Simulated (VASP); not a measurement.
# YSi2Ni2: cell size and functional

Aim: relax YSi2Ni2 at several levels of theory and compare the cells. The starting structure is a measured crystal structure from the Crystallography Open Database. The first relaxation on each setting starts from this cell expanded by 3 % in volume.

Main program and level: VASP 6.6.1; Kohn-Sham DFT with plane waves and PAW; PBEsol, LDA, PBE, PBEsol + D3(BJ) and r2SCAN.

## (1) Starting point

It takes space group I4/mmm (No. 139, tetragonal). Conventional cell: a = 3.959 Å, b = 3.959 Å, c = 9.550 Å, α = 90.00°, β = 90.00°, γ = 90.00°. Y has 10 Si at 3.06 to 3.53 Å and 8 Ni at 3.10 Å nearest. Nearest to Ni lie 4 Si at 2.29 Å and 4 Ni at 2.80 Å and 4 Y at 3.10 Å. Nearest to Si lie 4 Ni at 2.29 Å and 1 Si at 2.48 Å and 5 Y at 3.06 to 3.53 Å. Farther neighbours are not listed.

Structure file:

```
Y Ni Si
1.0
     0.00000   -3.95900    0.00000
    -3.95900    0.00000    0.00000
     1.97950   -1.97950   -4.77500
Y Ni Si
1 2 2
Direct
  0.00000 0.00000 0.00000
  0.25000 0.25000 0.50000
  0.75000 0.75000 0.50000
  0.63000 0.37000 0.74000
  0.37000 0.63000 0.26000
```

## (2) Relaxation with PBEsol

PBEsol restores the gradient expansion of exchange and is tuned for the cells of solids. This run starts from the cell of an earlier relaxation, which isn't shown; the restart sets up the plane waves anew.

The input, INCAR:

```
SYSTEM = YSi2Ni2
PREC = Accurate
ENCUT = 450
EDIFF = 1E-06
NELM = 100
ISMEAR = 1
SIGMA = 0.15
LREAL = .FALSE.
ALGO = Normal
GGA = PS
NBANDS = 30
ISPIN = 2
MAGMOM = 0 1 1 0 0
LASPH = .TRUE.
LMAXMIX = 4
LORBIT = 11
LWAVE = .FALSE.
LCHARG = .FALSE.
KPAR = 8
IBRION = 2
NSW = 50
ISIF = 3
EDIFFG = -0.006
```

The input, POSCAR:

```
YSi2Ni2
1.0
    0.0000000000     -3.9228071839      0.0000000000
   -3.9228071839      0.0000000000      0.0000000000
    1.9614035920     -1.9614035920     -4.7307473705
Y Ni Si
1 2 2
Direct
    0.0000000000      0.0000000000      0.0000000000
    0.2500000000      0.2500000000      0.5000000000
    0.7500000000      0.7500000000      0.5000000000
    0.6272164186      0.3727835814      0.7455671629
    0.3727835814      0.6272164186      0.2544328371
```

The input, KPOINTS:

```
Automatic mesh
0
Gamma
8 8 8
0 0 0
```

Potentials, in the order of the species: Y_sv, Ni and Si (PBE family, release 64).

Launch:

```
mpirun -np 8 vasp_std
```

Log:

```text
[banner, memory and clock lines left out]
running    8 mpi-ranks, on    1 nodes
 distrk:  each k-point on    1 cores,    8 groups
 distr:  one band on    1 cores,    1 groups

 POSCAR found type information on POSCAR Y NiSi
 POSCAR found :  3 types and       5 ions
|                                                                             |
|           W    W    AA    RRRRR   N    N  II  N    N   GGGG   !!!           |
|           W    W   A  A   R    R  NN   N  II  NN   N  G    G  !!!           |
|           W    W  A    A  R    R  N N  N  II  N N  N  G       !!!           |
|           W WW W  AAAAAA  RRRRR   N  N N  II  N  N N  G  GGG   !            |
|           WW  WW  A    A  R   R   N   NN  II  N   NN  G    G                |
|           W    W  A    A  R    R  N    N  II  N    N   GGGG   !!!           |
|                                                                             |
|     For optimal performance we recommend to set                             |
|       NCORE = 2 up to number-of-cores-per-socket                            |
|     NCORE specifies how many cores store one orbital (NPAR=cpu/NCORE).      |
|     This setting can greatly improve the performance of VASP for DFT.       |
|     The default, NCORE=1 might be grossly inefficient on modern             |
|     multi-core architectures or massively parallel machines. Do your        |
|     Unfortunately you need to use the default for GW and RPA                |
|     calculations (for HF NCORE is supported but not extensively tested      |
|     yet).                                                                   |
|                                                                             |

|                                                                             |
|               ----> ADVICE to this user running VASP <----                  |
|                                                                             |
|     You enforced a specific xc type in the INCAR file but a different       |
|     [... a line on the potential file left out ...]
|     I HOPE YOU KNOW WHAT YOU ARE DOING!                                     |
|                                                                             |

 LDA part: xc-table for (Slater+PW92), standard interpolation
 POSCAR, INCAR and KPOINTS ok, starting setup
 FFT: planning ... GRIDC
 FFT: planning ... GRID_SOFT
 FFT: planning ... GRID
 WAVECAR not read
 entering main loop
       N       E                     dE             d eps       ncg     rms          rms(c)
DAV:   1     0.222314420331E+03    0.22231E+03   -0.15833E+04  7080   0.128E+03
DAV:   2    -0.237709679612E+02   -0.24609E+03   -0.23485E+03  7260   0.310E+02
DAV:   3    -0.392392139847E+02   -0.15468E+02   -0.14991E+02  8586   0.831E+01
DAV:   4    -0.399180232709E+02   -0.67881E+00   -0.67423E+00 10648   0.147E+01
DAV:   5    -0.399299391462E+02   -0.11916E-01   -0.11910E-01  8768   0.184E+00    0.418E+01
DAV:   6    -0.492225621100E+02   -0.92926E+01   -0.88825E+01  8500   0.143E+02    0.372E+01
DAV:   7    -0.351240894197E+02    0.14098E+02   -0.36510E+01  9038   0.944E+01    0.162E+01
DAV:   8    -0.359438858251E+02   -0.81980E+00   -0.65853E+00 11216   0.257E+01    0.157E+01
DAV:   9    -0.352039584072E+02    0.73993E+00   -0.33045E+00  9114   0.252E+01    0.487E+00
DAV:  10    -0.352369052444E+02   -0.32947E-01   -0.16739E-01  9766   0.420E+00    0.260E+00
DAV:  11    -0.352268670271E+02    0.10038E-01   -0.27726E-02  9844   0.222E+00    0.125E+00
DAV:  12    -0.352263092521E+02    0.55778E-03   -0.42183E-03  9602   0.426E-01    0.611E-01
DAV:  13    -0.352247994081E+02    0.15098E-02   -0.16764E-03 10820   0.532E-01    0.221E-01
DAV:  14    -0.352247441359E+02    0.55272E-04   -0.44637E-04 10690   0.199E-01    0.118E-01
DAV:  15    -0.352246923040E+02    0.51832E-04   -0.10052E-04 10504   0.134E-01    0.392E-02
DAV:  16    -0.352246929432E+02   -0.63914E-06   -0.17609E-05  9496   0.251E-02    0.258E-02
DAV:  17    -0.352246906981E+02    0.22450E-05   -0.39679E-06  7186   0.285E-02    0.620E-03
DAV:  18    -0.352246908704E+02   -0.17226E-06   -0.84969E-07  4790   0.776E-03
   1 F= -.35224691E+02 E0= -.35224832E+02  d E =-.352247E+02  mag=     0.0001
[...]
2 F= -.35224603E+02 E0= -.35224762E+02  d E =0.883313E-04  mag=     0.0000
[...]
3 F= -.35224717E+02 E0= -.35224857E+02  d E =-.264778E-04  mag=    -0.0000
[...]
4 F= -.35224706E+02 E0= -.35224845E+02  d E =-.156158E-04  mag=    -0.0000
 curvature:  -0.02 expect dE=-0.645E-06 dE for cont linesearch -0.539E-06
 ZBRENT: interpolating
 opt :   0.0893  next Energy=   -35.224708 (dE=-0.170E-04)
 bond charge predicted
       N       E                     dE             d eps       ncg     rms          rms(c)
DAV:   1    -0.352247096792E+02   -0.25477E-05   -0.44604E-05  8132   0.801E-02    0.270E-02
DAV:   2    -0.352247273035E+02   -0.17624E-04   -0.13457E-04  8636   0.181E-01    0.440E-02
DAV:   3    -0.352247030134E+02    0.24290E-04   -0.67193E-05  8602   0.132E-01    0.491E-03
DAV:   4    -0.352247027956E+02    0.21785E-06   -0.18450E-06  6848   0.734E-03
   5 F= -.35224703E+02 E0= -.35224843E+02  d E =-.119252E-04  mag=     0.0000
 curvature:  -0.04 expect dE=-0.584E-06 dE for cont linesearch -0.485E-06
 trial: gam=-0.15701 g(F)=  0.277E-05 g(S)=  0.103E-04 ort = 0.518E-04 (trialstep = 0.818E+00)
 search vector abs. value=  0.289E-05
 reached required accuracy - stopping structural energy minimisation
```

Elapsed: 2.3 min, on 8 MPI ranks of AMD EPYC 7R43, shared host; peak memory 2.7 GiB; 18 min of CPU time.

The logs omit lines about the potential files and the build; timing stands in the text.

Parts of OUTCAR (step 2):

```text
ion  position               nearest neighbor table
   1  0.000  0.000  0.000-   4 3.02   5 3.02   4 3.02   5 3.02   4 3.02   5 3.02   5 3.02   4 3.02
                             2 3.07   3 3.07   2 3.07   3 3.07   3 3.07   2 3.07   3 3.07   2 3.07
   2  0.250  0.250  0.500-   5 2.28   4 2.28   4 2.28   5 2.28   3 2.77   3 2.77   3 2.77   3 2.77
                             1 3.07   1 3.07   1 3.07   1 3.07
   3  0.750  0.750  0.500-   5 2.28   4 2.28   4 2.28   5 2.28   2 2.77   2 2.77   2 2.77   2 2.77
                             1 3.07   1 3.07   1 3.07   1 3.07
   4  0.627  0.373  0.746-   2 2.28   3 2.28   3 2.28   2 2.28   5 2.41   1 3.02   1 3.02   1 3.02
                             1 3.02   1 3.53
   5  0.373  0.627  0.254-   2 2.28   3 2.28   3 2.28   2 2.28   4 2.41   1 3.02   1 3.02   1 3.02
                             1 3.02   1 3.53

  LATTYP: Found a body centered tetragonal cell.
 ALAT       =     3.9228071839
 C/A-ratio  =     2.4119193979

 Subroutine GETGRP returns: Found 16 space group operations
 (whereof 16 operations were pure point group operations)

The static configuration has the point symmetry D_4h.

 Found     59 irreducible k-points:

   k-points           NKPTS =     59   k-points in BZ     NKDIM =     59   number of bands    NBANDS=     30

   dimension x,y,z NGX =    28 NGY =   28 NGZ =   40
   dimension x,y,z NGXF=    56 NGYF=   56 NGZF=   80

   ENCUT  =  450.0 eV  33.07 Ry    5.75 a.u.   6.79  6.79  9.49*2*pi/ulx,y,z

   NELECT =      39.0000    total number of electrons

 k-points in reciprocal lattice and weights: Automatic mesh
   0.00000000  0.00000000  0.00000000       0.002
   0.12500000  0.00000000 -0.00000000       0.016
   0.25000000  0.00000000 -0.00000000       0.016
   0.37500000  0.00000000  0.00000000       0.016
   0.50000000  0.00000000 -0.00000000       0.008
   0.12500000  0.12500000  0.00000000       0.008
   0.25000000  0.12500000 -0.00000000       0.031
   0.37500000  0.12500000  0.00000000       0.031
   0.50000000  0.12500000  0.00000000       0.031
[...]
-0.12500000  0.12500000  0.37500000       0.008
   0.00000000  0.00000000  0.50000000       0.002

 average (electrostatic) potential at core
       1 -31.7323       2 -83.2846       3 -83.2846       4 -80.6433       5 -80.6433

 E-fermi :   7.9463

 spin component 1
 k-point     1 :       0.0000    0.0000    0.0000
  band No.  band energies     occupation
    ...
     16       6.4837      1.00000
     17       6.6750      1.00000
     18       6.6750      1.00000
     19       7.1096      1.00000
     20       7.4295      1.00001
     21       9.8725     -0.00000
     22       9.8725     -0.00000
     23      11.0635      0.00000
     24      11.6174      0.00000
     25      12.6378      0.00000
    ...

 k-point     2 :       0.1250    0.0000   -0.0000
  band No.  band energies     occupation
    ...
     16       6.4193      1.00000
     17       6.4636      1.00000
     18       6.5543      1.00000
     19       7.3907      1.00000
     20       7.4455      1.00001
     21       9.2817     -0.00000
     22       9.8010     -0.00000
     23      11.9259      0.00000
     24      12.0236      0.00000
     25      12.3713      0.00000
    ...

 k-point     3 :       0.2500    0.0000   -0.0000
  band No.  band energies     occupation
    ...
     16       6.2310      1.00000
     17       6.2590      1.00000
     18       6.6469      1.00000
     19       7.5186      1.00021
     20       7.9024      0.73637
     21       8.8452     -0.00000
     22      10.1241     -0.00000
     23      11.3435      0.00000
     24      12.9000      0.00000
     25      12.9019      0.00000
    ...

 k-point     4 :       0.3750    0.0000    0.0000
  band No.  band energies     occupation
    ...
     15       5.9183      1.00000
     16       5.9773      1.00000
     17       6.1823      1.00000
     18       6.5938      1.00000
     19       7.8321      0.97954
     20       8.2865     -0.00306
     21       9.4529     -0.00000
     22      10.4906     -0.00000
     23      11.0738      0.00000
     24      11.8205      0.00000
    ...

 k-point     5 :       0.5000    0.0000   -0.0000
  band No.  band energies     occupation
    ...
     15       5.7814      1.00000
     16       5.8076      1.00000
     17       6.1614      1.00000
     18       6.5444      1.00000
     19       7.7350      1.03145
     20       9.3308     -0.00000
     21       9.5293     -0.00000
     22      10.5358     -0.00000
     23      10.5917     -0.00000
     24      11.8862      0.00000
    ...

 k-point     6 :       0.1250    0.1250    0.0000
  band No.  band energies     occupation
    ...
     16       6.3481      1.00000
     17       6.3587      1.00000
     18       6.6188      1.00000
     19       7.2569      1.00000
     20       7.4134      1.00000
     21       8.5595     -0.00000
     22      10.5679     -0.00000
     23      11.7837      0.00000
     24      12.0349      0.00000
     25      12.6960      0.00000
    ...

  Total       -0.0215304     -0.0215304     -0.0118424      0.0000000     -0.0000000      0.0000000
  in kB       -0.4739612     -0.4739612     -0.2606933      0.0000000     -0.0000000      0.0000000
  external PRESSURE =      -0.4028719 kB  Pullay stress =       0.0000000 kB

  energy-cutoff  :      450.00
  volume of cell :       72.78
      direct lattice vectors                 reciprocal lattice vectors
     0.000000000 -3.922487404  0.000000000    -0.000000000 -0.254940271  0.105699371
    -3.922487404  0.000000000 -0.000000000    -0.254940271 -0.000000000 -0.105699371
     1.961243702 -1.961243702 -4.730397108     0.000000000 -0.000000000 -0.211398742

 POSITION                                       TOTAL-FORCE (eV/Angst)
 -----------------------------------------------------------------------------------
      1.96124     -1.96124     -4.73040        -0.000000      0.000000      0.000000
      0.00000     -1.96124     -2.36520        -0.000000     -0.000000      0.000000
     -1.96124     -3.92249     -2.36520         0.000000      0.000000     -0.000000
      0.00000     -3.92249     -3.52685         0.000000     -0.000000     -0.005359
     -1.96124     -1.96124     -1.20355        -0.000000      0.000000      0.005359
 -----------------------------------------------------------------------------------
    total drift:                               -0.000000     -0.000000      0.000000

  FREE ENERGIE OF THE ION-ELECTRON SYSTEM (eV)
  ---------------------------------------------------
  free  energy   TOTEN  =       -35.2247027956 eV

  energy  without entropy=      -35.2251240193  energy(sigma->0) =      -35.22484320

 reached required accuracy - stopping structural energy minimisation

 total charge
# of ion       s       p       d       f       tot
--------------------------------------------------
    1        2.174   6.408   1.071   0.045   9.697
    2        0.508   0.594   8.441   0.000   9.542
    3        0.508   0.594   8.441   0.000   9.542
    4        0.752   0.937   0.000   0.000   1.689
    5        0.752   0.937   0.000   0.000   1.689
--------------------------------------------------
tot          4.693   9.470  17.953   0.045  32.161

 magnetization (x)
# of ion       s       p       d       f       tot
--------------------------------------------------
    1        0.000   0.000  -0.000   0.000   0.000
    2        0.000   0.000   0.000   0.000   0.000
    3        0.000   0.000   0.000   0.000   0.000
    4       -0.000   0.000   0.000   0.000   0.000
    5       -0.000   0.000   0.000   0.000   0.000
--------------------------------------------------
tot          0.000   0.000   0.000   0.000   0.000

[... 2 further parts left out ...]
```

The moments of the start collapse, so the state is non-magnetic; other starts or orders were not tried. The PAW data sets were made with PBE, which is usual practice but a small mismatch for other functionals. The run keeps the 16 symmetry operations of its start, so it cannot find a distortion of lower symmetry.

With PBEsol the relaxed cell holds 14.556 Å³ an atom, -2.75 % against the measured cell, with a = 3.922 Å and c = 9.461 Å.

## (3) Relaxation with LDA

LDA, the lowest rung, knows the local density alone. This run starts from the cell of an earlier relaxation, which isn't shown; the restart sets up the plane waves anew.

Changes to INCAR since step 2:

```diff
@@ -9,3 +9,3 @@
 ALGO = Normal
-GGA = PS
+GGA = CA
 NBANDS = 30
```

The input, POSCAR:

```
YSi2Ni2
1.0
    0.0000000000     -3.8900008571      0.0000000000
   -3.8900008571      0.0000000000      0.0000000000
    1.9450004286     -1.9450004286     -4.6906615893
Y Ni Si
1 2 2
Direct
    0.0000000000      0.0000000000      0.0000000000
    0.2500000000      0.2500000000      0.5000000000
    0.7500000000      0.7500000000      0.5000000000
    0.6275332354      0.3724667646      0.7449335291
    0.3724667646      0.6275332354      0.2550664709
```

KPOINTS is that of step 2.

Potentials, in the order of the species: Y_sv, Ni and Si (LDA family, release 64).

Launch:

```
mpirun -np 8 vasp_std
```

Log:

```text
[banner, memory and clock lines left out]
running    8 mpi-ranks, on    1 nodes
[...]
[... a notice as in an earlier step ...]

 LDA part: xc-table for (Slater(with rela. corr.)+CA(PZ))
 , standard interpolation
 POSCAR, INCAR and KPOINTS ok, starting setup
[...]
entering main loop
       N       E                     dE             d eps       ncg     rms          rms(c)
DAV:   1     0.224132686854E+03    0.22413E+03   -0.15816E+04  7080   0.129E+03
DAV:   2    -0.245518097321E+02   -0.24868E+03   -0.23732E+03  7314   0.312E+02
DAV:   3    -0.403160956639E+02   -0.15764E+02   -0.15297E+02  8478   0.848E+01
DAV:   4    -0.409875083675E+02   -0.67141E+00   -0.66672E+00 10636   0.149E+01
[...]
DAV:  14    -0.367782991029E+02   -0.22855E-04   -0.34793E-04  9864   0.138E-01    0.101E-01
DAV:  15    -0.367782632447E+02    0.35858E-04   -0.62749E-05 10194   0.117E-01    0.324E-02
DAV:  16    -0.367782636700E+02   -0.42530E-06   -0.96995E-06  8922   0.179E-02
   1 F= -.36778264E+02 E0= -.36778473E+02  d E =-.367783E+02  mag=    -0.0005
[... from here on, the cycles between the ionic steps are left out ...]
   2 F= -.36778166E+02 E0= -.36778368E+02  d E =0.974588E-04  mag=     0.0000
   3 F= -.36778229E+02 E0= -.36778442E+02  d E =0.346877E-04  mag=     0.0000
   4 F= -.36778257E+02 E0= -.36778472E+02  d E =0.658453E-05  mag=     0.0000
   5 F= -.36778261E+02 E0= -.36778476E+02  d E =0.251790E-05  mag=    -0.0000
   6 F= -.36778263E+02 E0= -.36778474E+02  d E =0.116892E-05  mag=     0.0000
[...]
reached required accuracy - stopping structural energy minimisation
```

Elapsed: 1.8 min, on 8 MPI ranks; peak memory 2.5 GiB.

Parts of OUTCAR (step 3):

```text
  Total        0.0099973      0.0099973     -0.0135800      0.0000000     -0.0000000      0.0000000
  in kB        0.2256625      0.2256625     -0.3065309      0.0000000     -0.0000000      0.0000000
  external PRESSURE =       0.0482647 kB  Pullay stress =       0.0000000 kB

 POSITION                                       TOTAL-FORCE (eV/Angst)
 -----------------------------------------------------------------------------------
     -0.00000     -0.00000     -0.00000        -0.000000      0.000000      0.000000
      0.00000     -1.94500     -2.34533        -0.000000     -0.000000      0.000000
     -1.94500     -3.89001     -2.34533         0.000000      0.000000     -0.000000
     -0.00000     -3.89001     -3.49423        -0.000000      0.000000      0.005241
     -1.94500     -1.94500     -1.19643         0.000000     -0.000000     -0.005241
 -----------------------------------------------------------------------------------
    total drift:                               -0.000000     -0.000000     -0.000000

  FREE ENERGIE OF THE ION-ELECTRON SYSTEM (eV)
  ---------------------------------------------------
  free  energy   TOTEN  =       -36.7782625011 eV

  energy  without entropy=      -36.7788975028  energy(sigma->0) =      -36.77847417

 magnetization (x)
# of ion       s       p       d       f       tot
--------------------------------------------------
    1        0.000   0.000   0.000   0.000   0.000
    2       -0.000  -0.000  -0.000   0.000  -0.000
    3       -0.000  -0.000  -0.000   0.000  -0.000
    4        0.000   0.000   0.000   0.000   0.000
    5        0.000   0.000   0.000   0.000   0.000
--------------------------------------------------
tot         -0.000  -0.000  -0.000   0.000  -0.000

[... 2 parts as in an earlier step ...]

[... 2 further parts left out ...]
[key lines of the parts left out:]
E-fermi :   8.1821
```

The log as kept lacks single lines of electronic cycles.

With LDA the relaxed cell holds 14.196 Å³ an atom, -5.16 % against the measured cell, with a = 3.890 Å and c = 9.381 Å. That is -2.48 % from PBEsol.

[end of part 1 of 2]

[Lines on the potential files, build, host, timing and source positions are cut from VASP's logs without a mark.]

[Logs are printed without paths, hosts, clocks, repeated set-up lines and the standing remarks that a program may print on its own settings, such as how far it seeks lower states.]

[Hosts, paths, dates, database ids (printed as entryN), source tags and the programs' standing remarks are cut or masked in the printed files.]
